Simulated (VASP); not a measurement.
# ZnCu: molecular dynamics

Wanted: temperature and structure of ZnCu along a short trajectory. The start is a cell from a database of measured crystal structures.

Main program and level: VASP 6.6.1; PBE with D3(BJ); plane waves and PAW (Zn, Cu).

### Step 1. The structure

The structure is cubic, space group Pm-3m (No. 221). The conventional cell has a = 2.945 Å, b = 2.945 Å, c = 2.945 Å, α = 90.00°, β = 90.00°, γ = 90.00°. Nearest to Zn lie 8 Cu at 2.55 Å. Nearest to Cu lie 8 Zn at 2.55 Å. Farther neighbours are not listed.

As a file:

```
Zn Cu
1.0
     2.94500    0.00000    0.00000
     0.00000    2.94500    0.00000
     0.00000    0.00000    2.94500
Zn Cu
1 1
Direct
  0.50000 0.50000 0.50000
  0.00000 0.00000 0.00000
```

### Step 2. Relax the host

The later steps need the crystal at this functional's own lattice; a raised cutoff keeps the stress reliable while the cell changes.

The input, INCAR:

```
SYSTEM = ZnCu
PREC = Accurate
ENCUT = 390
EDIFF = 1E-06
NELM = 120
ISMEAR = 1
SIGMA = 0.15
LREAL = .FALSE.
ALGO = Normal
GGA = PE
IVDW = 12
NBANDS = 17
LASPH = .TRUE.
LORBIT = 11
LWAVE = .FALSE.
LCHARG = .FALSE.
KPAR = 4
IBRION = 2
NSW = 40
ISIF = 3
EDIFFG = -0.02
POTIM = 0.4
```

The input, POSCAR:

```
ZnCu
1.0
    2.9450000000      0.0000000000      0.0000000000
    0.0000000000      2.9450000000      0.0000000000
    0.0000000000      0.0000000000      2.9450000000
Zn Cu
1 1
Direct
    0.5000000000      0.5000000000      0.5000000000
    0.0000000000      0.0000000000      0.0000000000
```

The input, KPOINTS:

```
Automatic mesh
0
Gamma
11 11 11
0 0 0
```

The projector-augmented-wave data sets are Zn and Cu (PBE family, release 64).

Launch:

```
$ mpirun -np 4 vasp_std
```

Log:

```text
[banner, memory and clock lines left out]
running    4 mpi-ranks, on    1 nodes
 distrk:  each k-point on    1 cores,    4 groups
 distr:  one band on    1 cores,    1 groups

 POSCAR found type information on POSCAR ZnCu
 POSCAR found :  2 types and       2 ions
 LDA part: xc-table for (Slater+PW92), standard interpolation
 POSCAR, INCAR and KPOINTS ok, starting setup
 FFT: planning ... GRIDC
 FFT: planning ... GRID_SOFT
 FFT: planning ... GRID
 WAVECAR not read
 entering main loop
       N       E                     dE             d eps       ncg     rms          rms(c)
DAV:   1     0.993693130478E+02    0.99369E+02   -0.96227E+03  2040   0.184E+03
DAV:   2    -0.305746632345E+01   -0.10243E+03   -0.98762E+02  1905   0.276E+02
DAV:   3    -0.607261000214E+01   -0.30151E+01   -0.30030E+01  2214   0.631E+01
DAV:   4    -0.609356091841E+01   -0.20951E-01   -0.20947E-01  2228   0.470E+00
DAV:   5    -0.609387225572E+01   -0.31134E-03   -0.31133E-03  2323   0.590E-01    0.949E+00
DAV:   6    -0.593976010405E+01    0.15411E+00   -0.15151E+01  2004   0.948E+01    0.602E+00
DAV:   7    -0.502287268494E+01    0.91689E+00   -0.33086E+00  2006   0.902E+01    0.223E+00
DAV:   8    -0.502196012523E+01    0.91256E-03   -0.13560E-01  2570   0.479E+00    0.121E+00
DAV:   9    -0.501326457199E+01    0.86956E-02   -0.12539E-02  2154   0.259E+00    0.573E-02
DAV:  10    -0.501326661111E+01   -0.20391E-05   -0.70614E-04  2931   0.524E-01    0.502E-02
DAV:  11    -0.501325589988E+01    0.10711E-04   -0.87241E-05  2280   0.276E-01    0.836E-03
DAV:  12    -0.501325498621E+01    0.91367E-06   -0.58195E-06  2218   0.506E-02
   1 F= -.60273391E+01 E0= -.60271878E+01  d E =-.602734E+01
 curvature:   0.00 expect dE= 0.000E+00 dE for cont linesearch  0.000E+00
 trial: gam= 0.00000 g(F)=  0.000E+00 g(S)=  0.317E-01 ort = 0.000E+00 (trialstep = 0.100E+01)
 search vector abs. value=  0.317E-01
 bond charge predicted
       N       E                     dE             d eps       ncg     rms          rms(c)
DAV:   1    -0.578508209328E+01   -0.77183E+00   -0.90141E+00  1949   0.661E+01    0.721E+00
DAV:   2    -0.532946339968E+01    0.45562E+00   -0.62345E+00  1961   0.630E+01    0.350E+00
DAV:   3    -0.501527191086E+01    0.31419E+00   -0.14393E+00  1957   0.439E+01    0.158E+00
DAV:   4    -0.498979390375E+01    0.25478E-01   -0.67782E-02  2784   0.615E+00    0.696E-01
DAV:   5    -0.498044150388E+01    0.93524E-02   -0.39111E-03  3101   0.120E+00    0.547E-02
DAV:   6    -0.498046696687E+01   -0.25463E-04   -0.35746E-04  2656   0.298E-01    0.340E-02
DAV:   7    -0.498046067775E+01    0.62891E-05   -0.32678E-05  2827   0.175E-01    0.621E-03
DAV:   8    -0.498046139691E+01   -0.71916E-06   -0.16611E-06  1190   0.457E-02
   2 F= -.60413222E+01 E0= -.60412759E+01  d E =-.139831E-01
 trial-energy change:   -0.013983  1 .order   -0.013207   -0.031689    0.005274
 step:   0.8714(harm=  0.8573)  dis= 0.00000  next Energy=    -6.041660 (dE=-0.143E-01)
 bond charge predicted
       N       E                     dE             d eps       ncg     rms          rms(c)
DAV:   1    -0.499977390568E+01   -0.19313E-01   -0.15294E-01  1950   0.897E+00    0.878E-01
DAV:   2    -0.499144345794E+01    0.83304E-02   -0.84363E-02  1967   0.726E+00    0.402E-01
DAV:   3    -0.498771820516E+01    0.37253E-02   -0.21624E-02  1954   0.436E+00    0.236E-01
DAV:   4    -0.498712122463E+01    0.59698E-03   -0.11561E-03  2669   0.971E-01    0.920E-02
DAV:   5    -0.498695402193E+01    0.16720E-03   -0.10978E-04  3004   0.171E-01    0.591E-03
DAV:   6    -0.498695470041E+01   -0.67848E-06   -0.62494E-06  2368   0.441E-02
   3 F= -.60416424E+01 E0= -.60415859E+01  d E =-.143032E-01
 curvature:  -0.42 expect dE=-0.755E-05 dE for cont linesearch -0.755E-05
 trial: gam= 0.00000 g(F)=  0.137E-64 g(S)=  0.178E-04 ort =-0.751E-03 (trialstep = 0.974E+00)
 search vector abs. value=  0.178E-04
 reached required accuracy - stopping structural energy minimisation
```

The job ended after 12 s (4 MPI ranks of AMD EPYC 7R43, shared host; peak memory 0.46 GiB; 43 s of CPU time).

Lines that name or quote the potential files are left out of all logs, and their timing lines are given in words.

OUTCAR, selected parts (step 2):

```text
ion  position               nearest neighbor table
   1  0.500  0.500  0.500-   2 2.55   2 2.55   2 2.55   2 2.55   2 2.55   2 2.55   2 2.55   2 2.55

  LATTYP: Found a simple cubic cell.
 ALAT       =     2.9450000000

 Subroutine GETGRP returns: Found 48 space group operations
 (whereof 48 operations were pure point group operations)

The static configuration has the point symmetry O_h .

 Found     56 irreducible k-points:

   k-points           NKPTS =     56   k-points in BZ     NKDIM =     56   number of bands    NBANDS=     17

   dimension x,y,z NGX =    20 NGY =   20 NGZ =   20
   dimension x,y,z NGXF=    40 NGYF=   40 NGZF=   40

   ENCUT  =  390.0 eV  28.66 Ry    5.35 a.u.   4.74  4.74  4.74*2*pi/ulx,y,z

   NELECT =      23.0000    total number of electrons

 k-points in reciprocal lattice and weights: Automatic mesh
   0.00000000  0.00000000  0.00000000       0.001
   0.09090909  0.00000000  0.00000000       0.005
   0.18181818  0.00000000  0.00000000       0.005
   0.27272727  0.00000000  0.00000000       0.005
   0.36363636  0.00000000  0.00000000       0.005
   0.45454545  0.00000000  0.00000000       0.005
   0.09090909  0.09090909  0.00000000       0.009
   0.18181818  0.09090909  0.00000000       0.018
   0.27272727  0.09090909  0.00000000       0.018
[...]
0.45454545  0.45454545  0.36363636       0.018
   0.45454545  0.45454545  0.45454545       0.006

 Edisp (eV)   -1.06086

 average (electrostatic) potential at core
       1 -33.9208       2 -65.9042

 E-fermi :   5.8281

 k-point     1 :       0.0000    0.0000    0.0000
  band No.  band energies     occupation
    ...
      7       2.2185      2.00000
      8       2.2185      2.00000
      9       3.1053      2.00000
     10       3.1053      2.00000
     11       3.1053      2.00000
     12      12.2742      0.00000
     13      12.2742      0.00000
     14      12.2742      0.00000
     15      17.4067      0.00000
     16      17.4067      0.00000
    ...

 k-point     2 :       0.0909    0.0000    0.0000
  band No.  band energies     occupation
    ...
      7       2.2080      2.00000
      8       2.2327      2.00000
      9       3.0521      2.00000
     10       3.0521      2.00000
     11       3.0989      2.00000
     12      10.9345      0.00000
     13      12.5103      0.00000
     14      12.5103      0.00000
     15      17.4864      0.00000
     16      18.0838      0.00000
    ...

 k-point     3 :       0.1818    0.0000    0.0000
  band No.  band energies     occupation
    ...
      7       2.1789      2.00000
      8       2.2561      2.00000
      9       2.9155      2.00000
     10       2.9155      2.00000
     11       3.0813      2.00000
     12       8.6106     -0.00000
     13      13.1927      0.00000
     14      13.1927      0.00000
     15      17.7292      0.00000
     16      18.4733      0.00000
    ...

 Edisp (eV)   -1.05469

  Total       0.01752     0.01752     0.01752     0.00000    -0.00000     0.00000
  in kB       1.14132     1.14132     1.14132     0.00000    -0.00000     0.00000
  external pressure =        1.14 kB  Pullay stress =        0.00 kB

  energy-cutoff  :      390.00
  volume of cell :       24.60
      direct lattice vectors                 reciprocal lattice vectors
     2.908360426  0.000000000 -0.000000000     0.343836339  0.000000000 -0.000000000
    -0.000000000  2.908360426 -0.000000000    -0.000000000  0.343836339 -0.000000000
     0.000000000  0.000000000  2.908360426     0.000000000  0.000000000  0.343836339

 POSITION                                       TOTAL-FORCE (eV/Angst)
 -----------------------------------------------------------------------------------
      1.45418      1.45418      1.45418        -0.000000     -0.000000      0.000000
      0.00000      0.00000      0.00000         0.000000      0.000000      0.000000
 -----------------------------------------------------------------------------------
    total drift:                               -0.000000      0.000000      0.000000

  FREE ENERGIE OF THE ION-ELECTRON SYSTEM (eV)
  ---------------------------------------------------
  free  energy   TOTEN  =        -6.0416423539 eV

  energy  without entropy=       -6.0414729846  energy(sigma->0) =       -6.04158590

 reached required accuracy - stopping structural energy minimisation

 total charge
# of ion       s       p       d       tot
------------------------------------------
    1        0.589   0.557   9.739  10.885
    2        0.436   0.410   9.181  10.027
--------------------------------------------------
tot          1.025   0.966  18.920  20.912

[... 3 further parts left out ...]
```

CONTCAR:

```
ZnCu
   1.00000000000000
     2.9083604255009909    0.0000000000000000   -0.0000000000000000
    -0.0000000000000000    2.9083604255009909   -0.0000000000000000
     0.0000000000000000    0.0000000000000000    2.9083604255009909
  Zn              Cu
     1     1
Direct
     0.5000000000000000    0.5000000000000000    0.5000000000000000
     0.0000000000000000    0.0000000000000000    0.0000000000000000
```

This run has no spin polarisation. Its electron count is odd, so without a moment it is a metal by construction. Dispersion corrections of this kind ignore metallic screening and tend to overbind metals. The run keeps the 48 symmetry operations of its start, so it cannot find a distortion of lower symmetry.

Relaxation path:

| step | energy less that of the first step (eV) | largest force (eV/Å) | pressure (GPa) | volume (Å³) |
| --- | --- | --- | --- | --- |
| 1 | 0.0000 | 0.0000 | -4.64 | 25.54 |
| 2 | -0.0140 | 0.0000 | 0.81 | 24.46 |
| 3 | -0.0143 | 0.0000 | 0.11 | 24.60 |

| conventional cell, symmetrised | before | after | change |
| --- | --- | --- | --- |
| a (Å) | 2.945 | 2.908 | -1.2 % |
| b (Å) | 2.945 | 2.908 | -1.2 % |
| c (Å) | 2.945 | 2.908 | -1.2 % |
| volume (Å³/atom) | 12.77 | 12.30 | -3.7 % |

The relaxed structure:

```xyz
2
Lattice="2.9084 0.0000 0.0000 0.0000 2.9084 0.0000 0.0000 0.0000 2.9084" Properties=species:S:1:pos:R:3 pbc="T T T"
Zn    1.4542    1.4542    1.4542
Cu    0.0000    0.0000    0.0000
```

This step gave:

- electronic cycles: 26
- electrons: 23
- free energy (TOTEN): -6.042 eV
- energy at zero smearing: -6.042 eV
- Fermi energy: 5.828 eV
- labelled metallic, from the levels on this mesh: yes

The run ended after 3 ionic steps, 0.014 eV below its first step, once forces and stress met EDIFFG = -0.02.

(Part 1 of 3 ends here.)

[Lines on the potential files, build, host, timing and source positions are cut from VASP's logs without a mark.]

[Logs are printed without paths, hosts, clocks, repeated set-up lines and the standing remarks that a program may print on its own settings, such as how far it seeks lower states.]

[Hosts, paths, dates, database ids (printed as entryN), source tags and the programs' standing remarks are cut or masked in the printed files.]

[Runs that stopped without an error message from VASP are left out.]
